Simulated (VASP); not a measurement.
# W19Se36 (a cell with a defect) in VASP: notebook

The runs below take W19Se36 (a cell with a defect) through single point, with PBE.

Everything below comes from runs of VASP 6.6.1. Logs are shortened: lines on timing, memory, paths and dates and some standing lists are left out, and cuts for length are marked.

## (1) The cell of the first run

The cell holds a defect, 55 atoms: a = 9.750 Å, b = 9.750 Å, c = 12.826 Å, α = 90.00°, β = 90.00°, γ = 120.00°.

## (2) Single point, PBE

File INCAR:

```
PREC = Accurate ; ENCUT = 400
EDIFF = 1E-6 ; ISMEAR = -1
SIGMA = 0.01 ; LREAL = Auto
LASPH = T ; NELM = 120
ALGO = Normal ; ISIF = 2
LWAVE = F ; LCHARG = F
GGA = PE ; NBANDS = 274
NELECT = 480.0 ; GGA_COMPAT = F
```

File KPOINTS:

```
Automatic mesh
0
Gamma
  1 1 1
  0.25 0.25 0.25
```

File POSCAR:

```
W19Se36
1.0
    9.7497821442      0.0000000848      0.0000000000
   -4.8748911455      8.4435589758      0.0000000000
    0.0000000000      0.0000000000     12.8261208339
W Se
19 36
Direct
    0.2237109606      0.1088195605      0.7459946389
    0.1085591979      0.2240658302      0.2542262488
    0.2194444255      0.4426759692      0.7459971213
    0.1095338696      0.5573570988      0.2535391737
    0.2226218311      0.7754896698      0.7466653184
    0.1129950487      0.8901940696      0.2542887268
    0.5567716501      0.1099165430      0.7467166422
    0.4423879913      0.2196171884      0.2541461480
    0.5523445163      0.4362672229      0.7400143944
    0.4359052021      0.5529206430      0.2603365636
    0.5555146407      0.7767932078      0.7455735489
    0.4412573696      0.8912891041      0.2539214175
    0.8898779822      0.1130618162      0.7461388850
    0.7755327496      0.2230727094      0.2534837538
    0.8911364700      0.4415251301      0.7462869557
    0.7767085564      0.5561591916      0.2544603932
    0.8963859935      0.7801463299      0.7398358078
    0.7797723681      0.8966794005      0.2601922490
    0.6668672571      0.6657746189      0.0004211248
    0.1125631952      0.2199433958      0.8797071258
    0.2203781050      0.1121829665      0.3866012732
    0.1118786027      0.2207150181      0.6136984601
    0.2197206873      0.1129243714      0.1205288780
    0.1115721766      0.5537316935      0.8803350788
    0.2147395222      0.4439798433      0.3894044018
    0.1117304092      0.5532670922      0.6128450957
    0.2197584071      0.4462319234      0.1214534339
    0.1124017150      0.8866313768      0.8787625369
    0.2206304206      0.7795490793      0.3873889830
    0.1175223897      0.8889391315      0.6107696141
    0.2207363722      0.7791156857      0.1199096959
    0.4458388135      0.2203311649      0.8788698548
    0.5532974568      0.1119040897      0.3872149927
    0.4438568909      0.2153810437      0.6110083387
    0.5536240011      0.1119932194      0.1198512471
    0.4428954018      0.5454299291      0.8747451784
    0.5533263283      0.4436810245      0.3878394477
    0.4433543113      0.5533951041      0.6122318115
    0.5442925837      0.4432078486      0.1258399733
    0.4460665502      0.8863877515      0.8796217958
    0.5518725886      0.7804763777      0.3891862094
    0.4460767919      0.8863359704      0.6140875016
    0.5553518590      0.7772283168      0.1292700646
    0.7786932587      0.2208674430      0.8803649637
    0.8883988262      0.1175746918      0.3891897508
    0.7790667896      0.2209318008      0.6130237652
    0.8864830417      0.1126956790      0.1213250261
    0.7769435118      0.5556989599      0.8707145524
    0.8860610045      0.4466541433      0.3861176886
    0.7803991293      0.5523816858      0.6111147279
    0.8861886300      0.4465080894      0.1205261023
    0.7873170657      0.8891671407      0.8745022945
    0.8888632485      0.7795264231      0.3879060372
    0.7788961439      0.8892541404      0.6122980331
    0.8898461014      0.7881889389      0.1256042416
```

Potentials or basis: VASP PAW PBE potentials, release 64 (W_sv, Se).

Started as:

```sh
> cat potpaw_PBE.64/W_sv/POTCAR potpaw_PBE.64/Se/POTCAR > POTCAR
> mpirun -np 1 vasp_std > vasp.out
```

OUTCAR:

```text
PREC = Accurate
   ENCUT = 400
   EDIFF = 1E-6
   ISMEAR = -1
   LREAL = Auto
   LASPH = T
   NELM = 120
   ISIF = 2
   GGA = PE
   NELECT = 480.0

 ion  position               nearest neighbor table
   1  0.224  0.109  0.746-  28 2.53  32 2.53  22 2.54  34 2.54  30 2.54  20 2.54  17 3.20   9 3.20
                             7 3.24   5 3.24  13 3.28   3 3.28
   2  0.109  0.224  0.254-  27 2.53  47 2.53  21 2.54  45 2.54  25 2.54  23 2.54  18 3.20  10 3.20
                            14 3.24   4 3.24   8 3.28   6 3.28
   3  0.219  0.443  0.746-  36 2.51  26 2.51  24 2.53  22 2.53  20 2.55  38 2.55  15 3.20  13 3.21
                             5 3.23  11 3.27   1 3.28   9 3.28
   4  0.110  0.557  0.254-  27 2.52  31 2.54  25 2.54  49 2.54  51 2.54  29 2.54  10 3.21   6 3.23
                            16 3.24   2 3.24  12 3.25  14 3.26
   5  0.223  0.775  0.747-  28 2.52  30 2.54  24 2.54  42 2.54  26 2.54  40 2.54  17 3.20   3 3.23
                            11 3.24  15 3.24   1 3.24   7 3.26
   6  0.113  0.890  0.254-  55 2.51  29 2.51  31 2.53  21 2.53  23 2.55  53 2.55  12 3.20   8 3.21
                             4 3.23  16 3.27   2 3.28  18 3.28
   7  0.557  0.110  0.747-  32 2.52  34 2.54  44 2.54  42 2.54  46 2.54  40 2.54   9 3.20  13 3.23
                            11 3.24   1 3.24  15 3.25   5 3.26
   8  0.442  0.220  0.254-  39 2.51  33 2.51  35 2.53  21 2.53  23 2.54  37 2.55  12 3.20   6 3.21
                            14 3.23  16 3.27   2 3.28  10 3.28
   9  0.552  0.436  0.740-  34 2.49  38 2.52  36 2.53  48 2.53  50 2.54  32 2.55   1 3.20   7 3.20
[... 4 lines left out ...]
                             3 3.27  13 3.27   9 3.31  17 3.31
  12  0.441  0.891  0.254-  43 2.50  33 2.53  29 2.53  31 2.53  35 2.54  41 2.55   6 3.20   8 3.20
                             4 3.25  14 3.25  10 3.27  18 3.28
  13  0.890  0.113  0.746-  52 2.51  46 2.51  44 2.53  22 2.53  20 2.54  54 2.55  15 3.20   3 3.21
                             7 3.23  11 3.27   1 3.28  17 3.28
  14  0.776  0.223  0.253-  47 2.52  45 2.54  35 2.54  49 2.54  33 2.54  51 2.54  18 3.20   8 3.23
                            16 3.24   2 3.24  12 3.25   4 3.26
  15  0.891  0.442  0.746-  48 2.50  46 2.53  26 2.53  24 2.53  44 2.54  50 2.55   3 3.20  13 3.20
                             5 3.24   7 3.25  17 3.28   9 3.28
  16  0.777  0.556  0.254-  49 2.50  51 2.52  37 2.55  53 2.55  55 2.56  39 2.56   4 3.24  14 3.24
                             6 3.27   8 3.27  18 3.31  10 3.31
  17  0.896  0.780  0.740-  30 2.50  54 2.52  52 2.52  48 2.53  50 2.53  28 2.55   1 3.20   5 3.20
                            15 3.28  13 3.28  11 3.31   9 3.35
  18  0.780  0.897  0.260-  45 2.49  53 2.52  55 2.53  43 2.53  41 2.54  47 2.55   2 3.20  14 3.20
                            12 3.28   6 3.28  16 3.31  10 3.35
  19  0.667  0.666  0.000-  39 2.48  55 2.48  52 2.48  36 2.49  48 2.49  43 2.51
  20  0.113  0.220  0.880-   1 2.54  13 2.54   3 2.55
  21  0.220  0.112  0.387-   6 2.53   8 2.53   2 2.54
  22  0.112  0.221  0.614-   3 2.53  13 2.53   1 2.54
  23  0.220  0.113  0.121-   2 2.54   8 2.54   6 2.55
  24  0.112  0.554  0.880-   3 2.53  15 2.53   5 2.54
  25  0.215  0.444  0.389-  10 2.50   4 2.54   2 2.54
[... 8 lines left out ...]
  34  0.444  0.215  0.611-   9 2.49   7 2.54   1 2.54
  35  0.554  0.112  0.120-   8 2.53  12 2.54  14 2.54
  36  0.443  0.545  0.875-  19 2.49   3 2.51   9 2.53  11 2.56
[... 5 lines left out ...]
  42  0.446  0.886  0.614-  11 2.50   5 2.54   7 2.54
  43  0.555  0.777  0.129-  12 2.50  19 2.51  18 2.53  10 2.53
  44  0.779  0.221  0.880-  13 2.53  15 2.54   7 2.54
  45  0.888  0.118  0.389-  18 2.49  14 2.54   2 2.54
  46  0.779  0.221  0.613-  13 2.51  15 2.53   7 2.54
  47  0.886  0.113  0.121-  14 2.52   2 2.53  18 2.55
  48  0.777  0.556  0.871-  19 2.49  15 2.50   9 2.53  17 2.53
  49  0.886  0.447  0.386-  16 2.50   4 2.54  14 2.54
  50  0.780  0.552  0.611-  17 2.53   9 2.54  15 2.55
  51  0.886  0.447  0.121-  16 2.52   4 2.54  14 2.54
[... 46 lines left out ...]
   POTIM  = 0.5000    time-step for ionic-motion
   TEBEG  =    0.0;   TEEND  =   0.0 temperature during run
   PSTRESS=    0.0 pullay stress
   NELECT =     480.0000    total number of electrons
   NUPDOWN=      -1.0000    fix difference up-down
   EMIN   =  10.00;   EMAX   =-10.00  energy-range for DOS
   EFERMI =   0.00;   METHOD = LEGACY
   ISMEAR =    -1;   SIGMA  =   0.01  broadening in eV -4-tet -1-fermi 0-gaus
   EFERMI_NEDOS =   21; number of points for ismear=-14 and -15
   IALGO  =     38    algorithm
   IMIX   =      4    mixing-type and parameters
     AMIX     =   0.40;   BMIX     =  1.00
     AMIX_MAG =   1.60;   BMIX_MAG =  1.00
  volume/ion in A,a.u.               =      19.20       129.55
  Fermi-wavevector in a.u.,A,eV,Ry     =   1.258780  2.378750 21.558815  1.584528
  Thomas-Fermi vector in A             =   2.392373
   LORBIT       =      0    0 simple, 1 ext, 2 COOP (PROOUT), +10 PAW based schemes
   GGA     = PE    functional components
   LHFCALC =     F    Hartree Fock is set to
   AEXX    =    0.0000 exact exchange contribution
   IVDW    =     0    specifies the selected vdW correction
   LEPSILON=     F    determine dielectric tensor
   LRPA    =     F    only Hartree local field effects (RPA)
 non-spin polarized calculation
  energy-cutoff  :      400.00
  volume of cell :     1055.88
 maximum number of plane-waves:     19189
   NGX = 31   NGY = 31   NGZ = 41

 number of electron     479.9999987 magnetization

 Free energy of the ion-electron system (eV)
  ---------------------------------------------------
  ext. energy  EPLUGINS =         0.00000000
  ---------------------------------------------------
  free energy    TOTEN  =      -408.16018393 eV

  energy without entropy =     -408.15058152  energy(sigma->0) =     -408.15538272

 E-fermi :   7.3294     XC(G=0): -11.0827

 val. band max:        7.3155568984   @ k =  -0.2500  -0.2500   0.2500
 cond. band min:       7.3489693972   @ k =  -0.2500   0.5000   0.2500
 fundamental gap:      0.0334124988
 Fermi energy:         7.3294153696

 k-point     1 :       0.2500    0.2500    0.2500
  band No.  band energies     occupation
      1     -67.5458      2.00000
      2     -67.5454      2.00000
      3     -67.5418      2.00000
      4     -67.5415      2.00000
      5     -67.5035      2.00000
      6     -67.4981      2.00000
[... 1519 lines left out ...]
    251       8.6891      0.00000
    252       8.7307      0.00000
 [bands above 252 left out]

------------------------ aborting loop because EDIFF is reached ----------------------------------------

  FORCE on cell =-STRESS in cart. coord.  units (eV):
  Direction    XX          YY          ZZ          XY          YZ          ZX
  --------------------------------------------------------------------------------------
  -------------------------------------------------------------------------------------
  Total       19.8201554     19.9568280     16.7983716      0.0646790      1.2509721     -1.9386992
  in kB       30.0747383     30.2821227     25.4895392      0.0981428      1.8982019     -2.9417464
  external PRESSURE =      28.6154667 kB  Pullay stress =       0.0000000 kB

 VOLUME and BASIS-vectors are now :
 -----------------------------------------------------------------------------
  energy-cutoff  :      400.00
  volume of cell :     1055.88
      direct lattice vectors                 reciprocal lattice vectors
     9.749782144  0.000000085  0.000000000     0.102566394  0.059216736  0.000000000
    -4.874891146  8.443558976  0.000000000    -0.000000001  0.118433471  0.000000000
     0.000000000  0.000000000 12.826120834     0.000000000  0.000000000  0.077965896

 POSITION                                       TOTAL-FORCE (eV/Angst)
 -----------------------------------------------------------------------------------
      1.65065      0.91882      9.56822         0.122953     -0.063231      0.013748
     -0.03387      1.89191      3.26074        -0.122303      0.064569     -0.013413
     -0.01846      3.73776      9.56825         0.158967     -0.070967      0.032149
     -1.64912      4.70608      3.25192        -0.117675      0.036590      0.022402
     -1.60991      6.54789      9.57682         0.120573     -0.035253     -0.020484
     -3.23792      7.51641      3.26154        -0.158421      0.076157     -0.032615
[... 47 lines left out ...]
      3.25905      7.50847      7.85341        -0.040777      0.041656     -0.043441
      4.83347      6.65512      1.61102         0.083413     -0.080767      0.020901
 -----------------------------------------------------------------------------------
    total drift:                                0.012207      0.026956      0.003410

  FREE ENERGIE OF THE ION-ELECTRON SYSTEM (eV)
  ---------------------------------------------------
  free  energy   TOTEN  =      -408.1601839286 eV

  energy  without entropy=     -408.1505815206  energy(sigma->0) =     -408.15538272
```

It took 27 min on 1 thread of Intel Xeon 6975P-C (Granite Rapids), shared host; peak memory 1.2 GiB.

Results:

```yaml
Free_energy: -408.1602 eV
Largest_force: 0.180 eV/Å
```

Forces in eV/Å, atoms in the order of the input:
```
W    0.123 -0.063  0.014
W   -0.122  0.065 -0.013
W    0.159 -0.071  0.032
W   -0.118  0.037  0.022
W    0.121 -0.035 -0.020
W   -0.158  0.076 -0.033
W    0.121 -0.098  0.001
W   -0.123  0.099  0.003
W    0.168 -0.034  0.027
W   -0.142  0.108 -0.020
W    0.104 -0.055 -0.050
W   -0.120  0.075  0.000
W    0.122 -0.094 -0.003
W   -0.128  0.094  0.004
W    0.117 -0.074  0.002
W   -0.110  0.047  0.059
W    0.135 -0.112  0.020
W   -0.167  0.039 -0.030
W   -0.026  0.010 -0.014
Se  -0.079  0.041 -0.063
Se   0.051 -0.025  0.040
Se  -0.059  0.011 -0.040
Se   0.073 -0.053  0.064
Se  -0.059  0.044  0.080
Se   0.058 -0.034  0.037
Se  -0.089  0.048 -0.039
Se   0.058 -0.027 -0.042
Se  -0.063  0.030  0.047
Se   0.086 -0.047  0.045
Se  -0.053  0.031 -0.033
Se   0.052 -0.043 -0.078
Se  -0.049  0.026  0.041
Se   0.059 -0.037  0.048
Se  -0.067  0.017 -0.072
Se   0.070 -0.039 -0.074
Se  -0.073  0.077 -0.013
Se   0.052 -0.038  0.047
Se  -0.071  0.041 -0.043
Se   0.142 -0.056  0.003
Se  -0.059  0.043  0.083
Se   0.086 -0.027  0.056
Se  -0.055  0.043 -0.040
Se   0.017 -0.003 -0.106
Se  -0.067  0.030  0.070
Se   0.069 -0.013  0.069
Se  -0.060  0.033 -0.049
Se   0.054 -0.029 -0.044
Se   0.010  0.006  0.092
Se   0.054 -0.038  0.037
Se  -0.083  0.027 -0.058
Se   0.064 -0.030 -0.087
Se  -0.142  0.051  0.002
Se   0.074 -0.035  0.040
Se  -0.041  0.042 -0.043
Se   0.083 -0.081  0.021
```

Caveat: the k points lie up to 0.74 Å⁻¹ apart; the cell carries a net charge on a neutralising background, which shifts energy and pressure; the cell is charged against a uniform background, so pressure and absolute levels hang on convention; spin-orbit coupling is left out, which moves the levels of the heavy elements.

(Part 1 of 2 ends here.)
